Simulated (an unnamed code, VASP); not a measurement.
## Cross-check of GaSb between VASP and the unnamed code

One calculation is typed for both programs; each brings its own data sets. How far apart do they land? Of the first pair: The cell is taken from a series of runs on this material, whose earlier steps may have relaxed, scaled, displaced or heated it; both programs get it as it stands.

Main program and level: unnamed code; plane waves, with VASP 6.6.1 beside it; PBEsol.

## Step 1: Set-up

Symmetry: I-4m2, No. 119, tetragonal system. The conventional cell has a = 5.449 Å, b = 5.449 Å, c = 3.078 Å, α = 90.00°, β = 90.00°, γ = 90.00°. Ga has 4 Sb at 2.83 Å and 2 Ga at 3.08 Å nearest. Sb has 4 Ga at 2.83 Å and 2 Sb at 3.08 Å nearest. Farther neighbours are not listed.

As a file:

```cif
data_structure
_symmetry_space_group_name_H-M 'I-4m2'
_symmetry_Int_Tables_number 119
_cell_length_a 5.4492
_cell_length_b 5.4492
_cell_length_c 3.0776
_cell_angle_alpha 90.000
_cell_angle_beta 90.000
_cell_angle_gamma 90.000
_cell_volume 91.39
loop_
_atom_site_label
_atom_site_type_symbol
_atom_site_symmetry_multiplicity
_atom_site_Wyckoff_symbol
_atom_site_fract_x
_atom_site_fract_y
_atom_site_fract_z
_atom_site_occupancy
Ga1 Ga 2 c 0.00000 0.50000 0.25000 1
Sb1 Sb 2 a 0.00000 0.00000 0.00000 1
```

## Step 2: unnamed code: relaxation of cell and atoms, PBEsol, pair 1

The unnamed code runs on its default PAW (the set named soft_2) files.

The relaxed volume is the usual yardstick between codes: in a stiff, nearly cubic crystal its relative difference is about their pressure difference at one cell divided by the bulk modulus.

input.yaml

```yaml
crystal:
  lattice:
    - [-2.7246141328, 2.7246141328, 1.5388196373]
    - [2.7246141328, -2.7246141328, 1.5388196373]
    - [2.7246141328, 2.7246141328, -1.5388196373]
  atoms:
    - { symbol: Ga, position: [0.25, 0.75, 0.5] }
    - { symbol: Sb, position: [0.0, 0.0, 0.0] }
kpoints:
  mp_grid: { grid: [18, 18, 18] }
hamiltonian:
  xc: pbesol
scf:
  occupations: { method: methfessel_paxton, width: 0.2 }
output:
  forces: true
  stress: true
  eigenvalues: true
relax:
  adjacent_minimum: "off"
  f_tol: 0.001
  max_steps: 60
  cell: { stress_tol: 0.01 }
```

The run is started by

```sh
$ dft run input.yaml --threads 8 --pin off --max-ram 14336MiB --backend cpu --events-out ev --progress --plain --runs-dir out
```

Numbers of over 12 decimals in the logs are rounded to 6 here.

Output:

```text
Engine: dft, x86_64-unknown-linux-gnu
Pseudopotentials: kind: paw
Pseudopotential: Ga, paw, valence charge 13, recommended cutoff 420 eV (normal), Ga.paw
Pseudopotential: Sb, paw, valence charge 15, recommended cutoff 420 eV (normal), Sb.paw
Functional definition: PBEsol
  exchange = pbesol_x
  correlation = pbesol_c
Crystal: 2 atoms, lattice volume = 45.694 Å³
Basis set: ecut = 420 eV, 877 PW (Γ), exchange–correlation on 60×60×60 points (8 copies of the dense FFT grid, shifted against one another)
Bands: 18, of which v1, the nominal top of the filled ones, is band 14 counted from 1 (13 counted from 0)
Symmetry: 8 space group operations
Space group: I-4m2 (ITA 119), of the structure as read, at distance tolerance 3.6e-5 Å
k-points: 480 of 5832 (time reversal used)
Non-local potential: Ga, projectors of the file, l = 0: 2, l = 1: 2, l = 2: 3, l = 3: 1
Non-local potential: Sb, projectors of the file, l = 0: 2, l = 1: 2, l = 2: 2, l = 3: 2
PAW form: soft (Blöchl's): semilocal exchange-correlation on the pseudo side does not see the compensation charge
PAW frozen core: Ga, regenerated for the run's functional, and the local potential with it (the file was generated under x = pbe(κ = 0.804, μ = 0.219515), c = pbe(β = 0.066725))
PAW frozen core: Sb, regenerated for the run's functional, and the local potential with it (the file was generated under x = pbe(κ = 0.804, μ = 0.219515), c = pbe(β = 0.066725))
PAW one-centre angular grid: Ga, 590 points (default); XC on 64 Gauss nodes
PAW one-centre angular grid: Sb, 590 points (default); XC on 64 Gauss nodes
Initial density: superposition of atomic densities (neutral atoms: chi_scale 0, normalization atom), corrected by the library's trained network
Initial wavefunctions: pseudopotential atomic-orbital guess
Functional: x = pbesol(κ = 0.804, μ = 0.123457), c = pbesol(β = 0.046)
SCF iter   1: F=—  HF=-10151.264983 eV  |F-HF|=—  |Δ(HF+E_count)|=         —  Δρ=2.84e-3  dr2=2.99e-3  ethr=1.77e-3  ⟨swp⟩=5.1  Hψ=40312  notcnv=0
preconditioner: auto → Kerker (q_TF=auto, 2.514 Å⁻¹)  [metal: Δε(μ)=0.014 eV  Ē_g=21.084 eV  σ=0.200 eV  W_gap=0.06  n_scr=16 (ndim 8)  ℏωp=29.1 eV  f_vac=0.000  D(μ)=0.78/eV (n_scr^D=4)]
SCF iter   2: F=—  HF=-10151.262764 eV  |F-HF|=—  |Δ(HF+E_count)|=   2.22e-3  S|Δr|=    0.00e0  Δρ=1.64e-3  dr2=1.17e-3  ethr=1.07e-5  ⟨swp⟩=2.0  Hψ=15052  notcnv=0
SCF iter   3: F=—  HF=-10151.262486 eV  |F-HF|=—  |Δ(HF+E_count)|=   2.78e-4  S|Δr|=    0.00e0  Δρ=5.94e-4  dr2=1.58e-4  ethr=4.16e-6  ⟨swp⟩=2.0  Hψ=15272  notcnv=0
SCF iter   4: F=—  HF=-10151.262402 eV  |F-HF|=—  |Δ(HF+E_count)|=   8.46e-5  S|Δr|=    0.00e0  Δρ=2.44e-4  dr2=2.51e-5  ethr=5.64e-7  ⟨swp⟩=2.1  Hψ=12340  notcnv=0
SCF iter   5: F=—  HF=-10151.262397 eV  |F-HF|=—  |Δ(HF+E_count)|=   5.20e-6  S|Δr|=    0.00e0  Δρ=1.16e-4  dr2=5.01e-6  ethr=8.95e-8  ⟨swp⟩=2.0  Hψ=15337  notcnv=0
SCF iter   6: F=—  HF=-10151.262394 eV  |F-HF|=—  |Δ(HF+E_count)|=   3.07e-6  S|Δr|=    0.00e0  Δρ=3.01e-5  dr2=2.33e-7  ethr=1.79e-8  ⟨swp⟩=2.0  Hψ=15344  notcnv=0
SCF iter   7: F=-10151.262393 eV  HF=-10151.262393 eV  |F-HF|=3.09e-9  |Δ(HF+E_count)|=   4.32e-8  S|Δr|=    0.00e0  Δρ=4.35e-6  dr2=9.14e-9  ethr=3.57e-10  ⟨swp⟩=5.2  Hψ=38730  notcnv=0
SCF 1 converged in 7 iterations: F = -10151.262393 eV  dr2 = 9.14e-9
  greatest PAW one-centre occupation: 0.996 electrons in one spin orbital (limit 2), on the Sb atom at site 1 (counted from 0), in its partial waves of l = 2
relax step   1: F+E_penalty+E_count = -10151.26239348 eV  Δ(F+E_penalty+E_count) = +0.000e0 eV  max|allowed force component| = 1.145e-16 eV/Å  Δτ_max = 0.0000 Å  P = -0.004 GPa  Ω = 45.694 Å³  (7 SCF iters, dr2 threshold 1.00e-7 eV, accepted)
Initial density: handed on by an earlier stage of this run
Initial wavefunctions: pseudopotential atomic-orbital guess (no wavefunctions were taken with the density)
iter 1 solved again at ethr=1.63e-7 eV; its pass at ethr=3.10e-3 eV (dr2=4.57e-5 eV) is discarded
SCF iter   1: F=—  HF=-10151.262394 eV  |F-HF|=—  |Δ(HF+E_count)|=         —  Δρ=4.52e-6  dr2=9.44e-9  ethr=1.63e-7  ⟨swp⟩=2.9  Hψ=62935  notcnv=0
eigensolver tolerance schedule: the retry pair's looser diagonalisation over-reported the residual by 4843.09 of it (diagonalisation noise at 0.34 of the residual, at the tolerance the schedule requests for it); recorded, not acted on — ethr = c·dr2/N_el stays at c = 1.0e-1
preconditioner: auto → Kerker (q_TF=auto, 2.514 Å⁻¹)  [metal: Δε(μ)=0.011 eV  Ē_g=21.141 eV  σ=0.200 eV  W_gap=0.05  n_scr=16 (ndim 8)  ℏωp=29.1 eV  f_vac=0.000  D(μ)=0.78/eV (n_scr^D=4)]
SCF iter   2: F=—  HF=-10151.262393 eV  |F-HF|=—  |Δ(HF+E_count)|=   3.79e-8  S|Δr|=    0.00e0  Δρ=2.66e-6  dr2=3.89e-9  ethr=3.37e-11  ⟨swp⟩=2.6  Hψ=17398  notcnv=0
SCF iter   3: F=—  HF=-10151.262393 eV  |F-HF|=—  |Δ(HF+E_count)|=  1.96e-10  S|Δr|=    0.00e0  Δρ=1.07e-6  dr2=6.88e-10  ethr=1.39e-11  ⟨swp⟩=2.2  Hψ=11909  notcnv=0
SCF iter   4: F=—  HF=-10151.262393 eV  |F-HF|=—  |Δ(HF+E_count)|=  1.82e-10  S|Δr|=    0.00e0  Δρ=4.43e-7  dr2=5.07e-11  ethr=2.46e-12  ⟨swp⟩=2.0  Hψ=12964  notcnv=0
SCF iter   5: F=—  HF=-10151.262393 eV  |F-HF|=—  |Δ(HF+E_count)|=  3.64e-11  S|Δr|=    0.00e0  Δρ=1.25e-7  dr2=3.75e-12  ethr=1.81e-13 (applied; sched 1.00e-12)  ⟨swp⟩=2.9  Hψ=17635  notcnv=0
SCF iter   6: F=-10151.262393 eV  HF=-10151.262393 eV  |F-HF|=1.82e-12  |Δ(HF+E_count)|=    0.00e0  S|Δr|=    0.00e0  Δρ=2.13e-8  dr2=1.85e-13  ethr=1.00e-12  ⟨swp⟩=5.1  Hψ=34588  notcnv=0
SCF 2 converged in 6 iterations: F = -10151.262393 eV  dr2 = 1.85e-13
relax step   2: F+E_penalty+E_count = -10151.26239348 eV  Δ(F+E_penalty+E_count) = -1.784e-9 eV  max|allowed force component| = 1.145e-16 eV/Å  Δτ_max = 0.0000 Å  P = -0.004 GPa  Ω = 45.694 Å³  stress off target by 6.41e-3 GPa  SCF on the basis re-selected at this cell (its energy is not comparable with the rows above)  (6 SCF iters)
basis re-selected at this cell: Δ(F+E_penalty+E_count) = -1.784e-9 eV, ΔP = +0.000 GPa vs the last step (what re-selecting the basis moved, of the pressure what is left beyond the Pulay correction that the steps carried, after the strain that the cell walked since its last selection, with what the two solves' SCF thresholds leave and, on support functions, any second-order correction that the steps lacked; it is no m [...]
SCF converged after 6 iterations
Stability not checked: this state was not tested for a lower state beside it, because cold or Methfessel-Paxton smearing, or corrected tetrahedra, fill the levels in a way that the test cannot read (fill_not_monotonic; see scf.lower_state_search)
Free energy (F): -10151.262393 eV
Harris-Foulkes:  -10151.262393 eV  (|F-HF|=1.82e-12)
Internal energy: -10151.262055 eV  (E = F + TS)
E sigma→0 (E₀):  -10151.262309 eV
Entropy (-TS):   -0.000339 eV (-0.169 meV/atom)
Fermi energy:    10.623655 eV
Step filling:    the computed levels leave a gap of 0.0031 eV = 0.0 smearing widths at the electron count; against every level under it full and every level over it empty, smearing changes F+E_penalty+E_count by -0.265 meV and its σ→0 estimate by -0.180 meV
--- Per-component energies (eV) ---
  E_band       = -181.157949
  E_kinetic    = 323.205155
  E_local      = -3284.656204  (includes V_loc(G=0)·N_el)
  E_nonlocal   = 788.310382
  E_hartree    = 1524.515918
  E_xc         = -206.723304
  E_vxc        = -155.514347  (∫ρ·V_xc dr)
  E_paw        = -6446.900518  (= ΣΔE_a)
  E_vpaw       = -901.534649  (= ΣTr[D̂ρ^β])
  E_aug_tail   = -0.000116  (compensation charges beyond the density's cutoff)
  E_ewald      = -2850.208202
  E_core_change = 1.194835  (= ΣΔE_core)
  E_smearing   = -0.000339  (= −TS)
  E_closure    = 0.000000  (closes the sum)
  Σ components = -10151.262393   (vs F -10151.262393, Δ=0.00e0)
--- Forces (eV/Å), atoms counted from 1 ---
  atom   1  Ga     0.00000000    -0.00000000    -0.00000000
  atom   2  Sb    -0.00000000     0.00000000     0.00000000
  max |Σ_I F_I| component: 1.04e-16 eV/Å
--- Stress (GPa, compression-positive) ---
       -0.006412       0.000000       0.000000
        0.000000      -0.006412       0.000000
        0.000000       0.000000       0.001737
  P = ⅓ Tr σ = -0.0037 GPa (-0.037 kbar)
--- Band table (eV; the first three rows and the last of 480) ---
  k-point 0: bands = [... 10 lower, -1.7773, 7.5878, 8.5131, 8.5131, 13.8262, 16.2554, 17.8660, 17.8660]
  k-point 1: bands = [... 10 lower, -1.7493, 7.1170, 8.5472, 8.9189, 13.9787, 16.1903, 17.5875, 17.6956]
  k-point 2: bands = [... 10 lower, -1.6657, 6.3429, 8.6488, 9.5050, 14.4273, 15.9764, 17.0610, 17.2508]
  k-point 479: bands = [... 10 lower, 1.0137, 4.4623, 5.2857, 5.2857, 14.5696, 16.0677, 21.3034, 21.3034]
--- Relaxed structure (1 steps of the walk, 1 accepted, 1 SCFs on fresh bases) ---
  F+E_penalty+E_count = -10151.26239348 eV   max|allowed force component| = 1.145e-16 eV/Å   (the final SCF, on the basis selected at the relaxed cell)
  cell:  # Å, volume = 45.6938 Å³
    - [-2.7246141328, 2.7246141328, 1.5388196373]
    - [2.7246141328, -2.7246141328, 1.5388196373]
    - [2.7246141328, 2.7246141328, -1.5388196373]
  atoms:
    - { symbol: Ga, position: [0.25, 0.75, 0.500000] }
    - { symbol: Sb, position: [0.0, 0.0, 0.0] }
```

Wall time 6.6 s (8 threads of AMD EPYC 9R14 (Zen 4), shared host); peak memory 0.87 GiB.

## Step 3: VASP: relaxation of cell and atoms, PBEsol, pair 1

The same cell, functional, mesh and smearing now go to VASP, with its own data sets.

Lines of VASP's logs that name or quote its potential files are left out.

INCAR

```
SYSTEM = GaSb
PREC = Accurate
ENCUT = 500
EDIFF = 1E-07
NELM = 120
ISMEAR = 1
SIGMA = 0.2
LREAL = .FALSE.
ALGO = Normal
GGA = PS
NBANDS = 15
LORBIT = 11
LWAVE = .FALSE.
LCHARG = .FALSE.
ISIF = 3
IBRION = 2
NSW = 80
EDIFFG = -0.005
LASPH = .TRUE.
GGA_COMPAT = .FALSE.
NELMIN = 4
KPAR = 2
```

POSCAR

```
GaSb
1.0
   -2.7246140000      2.7246140000      1.5388200000
    2.7246140000     -2.7246140000      1.5388200000
    2.7246140000      2.7246140000     -1.5388200000
Ga Sb
1 1
Direct
    0.2500000000      0.7500000000      0.5000000000
    0.0000000000      0.0000000000      0.0000000000
```

KPOINTS

```
Automatic mesh
0
Gamma
18 18 18
0 0 0
```

PAW data sets: Ga_d and Sb (PBE family, release 64).

The run is started by

```sh
$ mpirun -np 2 vasp_std
```

Output:

```text
[banner, memory and clock lines left out]
running    2 mpi-ranks, on    1 nodes
 distrk:  each k-point on    1 cores,    2 groups
 distr:  one band on    1 cores,    1 groups

 POSCAR found type information on POSCAR GaSb
 POSCAR found :  2 types and       2 ions
|                                                                             |
|               ----> ADVICE to this user running VASP <----                  |
|                                                                             |
|     You enforced a specific xc type in the INCAR file but a different       |
|     [... a line on the potential file left out ...]
|     I HOPE YOU KNOW WHAT YOU ARE DOING!                                     |
|                                                                             |

 LDA part: xc-table for (Slater+PW92), standard interpolation
 POSCAR, INCAR and KPOINTS ok, starting setup
 FFT: planning ... GRIDC
 FFT: planning ... GRID_SOFT
 FFT: planning ... GRID
 WAVECAR not read
 entering main loop
       N       E                     dE             d eps       ncg     rms          rms(c)
DAV:   1     0.793345654351E+02    0.79335E+02   -0.82024E+03 14407   0.156E+03
DAV:   2    -0.224859466748E+01   -0.81583E+02   -0.79006E+02 16696   0.318E+02
DAV:   3    -0.783338577062E+01   -0.55848E+01   -0.55562E+01 17256   0.648E+01
DAV:   4    -0.792641593221E+01   -0.93030E-01   -0.93010E-01 17903   0.927E+00
DAV:   5    -0.792858412265E+01   -0.21682E-02   -0.21681E-02 18424   0.128E+00    0.258E+00
DAV:   6    -0.789647572251E+01    0.32108E-01   -0.59815E-02 19055   0.453E+00    0.144E+00
DAV:   7    -0.788860090446E+01    0.78748E-02   -0.13355E-02 21385   0.152E+00    0.290E-01
DAV:   8    -0.788808456711E+01    0.51634E-03   -0.16813E-03 19528   0.580E-01    0.336E-02
DAV:   9    -0.788807505089E+01    0.95162E-05   -0.77218E-05 16661   0.778E-02    0.177E-02
DAV:  10    -0.788807490947E+01    0.14141E-06   -0.72258E-06 19390   0.249E-02    0.322E-03
DAV:  11    -0.788807466042E+01    0.24905E-06   -0.10799E-06 19032   0.113E-02    0.168E-03
DAV:  12    -0.788807451982E+01    0.14060E-06   -0.54908E-08 12009   0.177E-03    0.391E-04
DAV:  13    -0.788807448824E+01    0.31589E-07   -0.10672E-08  9363   0.103E-03
   1 F= -.78880745E+01 E0= -.78879643E+01  d E =-.788807E+01
 curvature:   0.00 expect dE= 0.000E+00 dE for cont linesearch  0.000E+00
 trial: gam= 0.00000 g(F)=  0.240E-47 g(S)=  0.451E-04 ort = 0.000E+00 (trialstep = 0.100E+01)
 search vector abs. value=  0.451E-04
 bond charge predicted
       N       E                     dE             d eps       ncg     rms          rms(c)
DAV:   1    -0.788859018481E+01   -0.51566E-03   -0.65886E-03 18215   0.131E+00    0.128E-01
DAV:   2    -0.788819925039E+01    0.39093E-03   -0.70334E-04 18005   0.479E-01    0.585E-02
DAV:   3    -0.788810225104E+01    0.96999E-04   -0.10468E-04 18446   0.162E-01    0.130E-02
DAV:   4    -0.788809235964E+01    0.98914E-05   -0.87280E-06 19158   0.382E-02    0.445E-03
DAV:   5    -0.788809109899E+01    0.12607E-05   -0.72076E-07 17962   0.109E-02    0.139E-03
DAV:   6    -0.788809103633E+01    0.62662E-07   -0.90985E-08  9426   0.468E-03
   2 F= -.78880910E+01 E0= -.78879820E+01  d E =-.165481E-04
 trial-energy change:   -0.000017  1 .order   -0.000019   -0.000045    0.000006
 step:   0.8288(harm=  0.8749)  dis= 0.00000  next Energy=    -7.888092 (dE=-0.171E-04)
 reached required accuracy - stopping structural energy minimisation
```

Parts of OUTCAR (step 3):

```text
ion  position               nearest neighbor table
   1  0.250  0.750  0.500-   2 2.83   2 2.83   2 2.83   2 2.83
   2  0.000  0.000  0.000-   1 2.83   1 2.83   1 2.83   1 2.83

  LATTYP: Found a body centered tetragonal cell.
 ALAT       =     5.4492280000
 C/A-ratio  =     0.5647845897

 Subroutine GETGRP returns: Found  8 space group operations
 (whereof  8 operations were pure point group operations)

The static configuration has the point symmetry D_2d.

 Found    480 irreducible k-points:

   k-points           NKPTS =    480   k-points in BZ     NKDIM =    480   number of bands    NBANDS=     15

   dimension x,y,z NGX =    30 NGY =   30 NGZ =   30
   dimension x,y,z NGXF=    60 NGYF=   60 NGZF=   60

   ENCUT  =  500.0 eV  36.75 Ry    6.06 a.u.   7.56  7.56  7.56*2*pi/ulx,y,z

   NELECT =      18.0000    total number of electrons

 k-points in reciprocal lattice and weights: Automatic mesh
   0.00000000  0.00000000  0.00000000       0.000
   0.05555556  0.00000000 -0.00000000       0.001
   0.11111111  0.00000000 -0.00000000       0.001
   0.16666667  0.00000000 -0.00000000       0.001
   0.22222222  0.00000000 -0.00000000       0.001
   0.27777778  0.00000000  0.00000000       0.001
   0.33333333  0.00000000 -0.00000000       0.001
   0.38888889  0.00000000 -0.00000000       0.001
   0.44444444  0.00000000 -0.00000000       0.001
[...]
-0.44444444 -0.44444444  0.44444444       0.000
   0.50000000  0.50000000  0.50000000       0.000

 average (electrostatic) potential at core
       1 -63.1679       2 -85.4829

 E-fermi :   7.0359

 k-point     1 :       0.0000    0.0000    0.0000
  band No.  band energies     occupation
    ...
      5      -7.7901      2.00000
      6      -5.3494      2.00000
      7       3.9992      2.00000
      8       4.9281      2.00000
      9       4.9281      2.00000
     10      10.2283     -0.00000
     11      12.6703      0.00000
     12      14.2714      0.00000
     13      14.2714      0.00000
     14      15.1134      0.00000
    ...

 k-point     2 :       0.0556    0.0000   -0.0000
  band No.  band energies     occupation
    ...
      5      -7.7923      2.00000
      6      -5.2859      2.00000
      7       3.7812      2.00000
      8       4.9240      2.00000
      9       5.2651      2.00000
     10      10.3464     -0.00000
     11      12.0956      0.00000
     12      13.9270      0.00000
     13      14.2155      0.00000
     14      14.6268      0.00000
    ...

 k-point     3 :       0.1111    0.0000   -0.0000
  band No.  band energies     occupation
    ...
      5      -7.7986      2.00000
      6      -5.0955      2.00000
      7       3.4565      2.00000
      8       4.9189      2.00000
      9       5.9408      2.00000
     10      10.6879     -0.00000
     11      10.8205     -0.00000
     12      12.9318      0.00000
     13      13.7750      0.00000
     14      13.9558      0.00000
    ...

  Total       -0.0040347     -0.0040347     -0.0026605      0.0000000      0.0000000      0.0000000
  in kB       -0.1412154     -0.1412154     -0.0931169      0.0000000      0.0000000      0.0000000
  external PRESSURE =      -0.1251825 kB  Pullay stress =       0.0000000 kB

  energy-cutoff  :      500.00
  volume of cell :       45.78
      direct lattice vectors                 reciprocal lattice vectors
    -2.726243795  2.726243795  1.539760145     0.000000000  0.183402527  0.324725901
     2.726243795 -2.726243795  1.539760145     0.183402527  0.000000000  0.324725901
     2.726243795  2.726243795 -1.539760145     0.183402527  0.183402527  0.000000000

 POSITION                                       TOTAL-FORCE (eV/Angst)
 -----------------------------------------------------------------------------------
      2.72624     -0.00000      0.76988        -0.000000      0.000000     -0.000000
      2.72624     -2.72624      1.53976         0.000000     -0.000000      0.000000
 -----------------------------------------------------------------------------------
    total drift:                                0.000000     -0.000000      0.000000

  FREE ENERGIE OF THE ION-ELECTRON SYSTEM (eV)
  ---------------------------------------------------
  free  energy   TOTEN  =        -7.8880910363 eV

  energy  without entropy=       -7.8877637800  energy(sigma->0) =       -7.88798195

 reached required accuracy - stopping structural energy minimisation

 total charge
# of ion       s       p       d       tot
------------------------------------------
    1        1.000   0.582   9.958  11.541
    2        1.190   1.187   0.041   2.418
--------------------------------------------------
tot          2.190   1.769  10.000  13.959

[... 3 further parts left out ...]
```

CONTCAR:

```
GaSb
   1.00000000000000
    -2.7262437950953360    2.7262437950953360    1.5397601452722522
     2.7262437950953360   -2.7262437950953360    1.5397601452722522
     2.7262437950953360    2.7262437950953360   -1.5397601452722522
  Ga              Sb
     1     1
Direct
     0.2500000000000000    0.7500000000000000    0.5000000000000000
     0.0000000000000000    1.0000000000000000    0.0000000000000000
```

The run keeps the 8 symmetry operations of its start, so it cannot find a distortion of lower symmetry.

## Step 4: Differences

Known differences besides the potentials themselves: the data sets hold 28 valence electrons in the unnamed code (on its default PAW (the set named soft_2) files) and 18 in VASP; the cutoff is 420 eV in the unnamed code and 500 eV in VASP; the unnamed code makes its cores anew for this functional, VASP keeps those of its PBE data sets; the unnamed code adds a Pulay correction to the stress that steers its cell, VASP none. Total energies have different zeros and are not compared.

The two programs side by side:

```tsv
quantity	unnamed code	VASP	difference
volume (Å³)	45.69	45.78	-0.18 %
edge a after relaxation, in the typed setting (Å)	4.149	4.152	-0.06 %
```

(Part 1 of 2 ends here.)

[Lines on the potential files, build, host, timing and source positions are cut from VASP's logs without a mark.]

[Logs are printed without paths, hosts, clocks, repeated set-up lines and the standing remarks that a program may print on its own settings, such as how far it seeks lower states.]

[Hosts, paths, dates, database ids (printed as entryN), source tags and the programs' standing remarks are cut or masked in the printed files.]

[VASP runs that did not converge can be left out without a line of their own.]
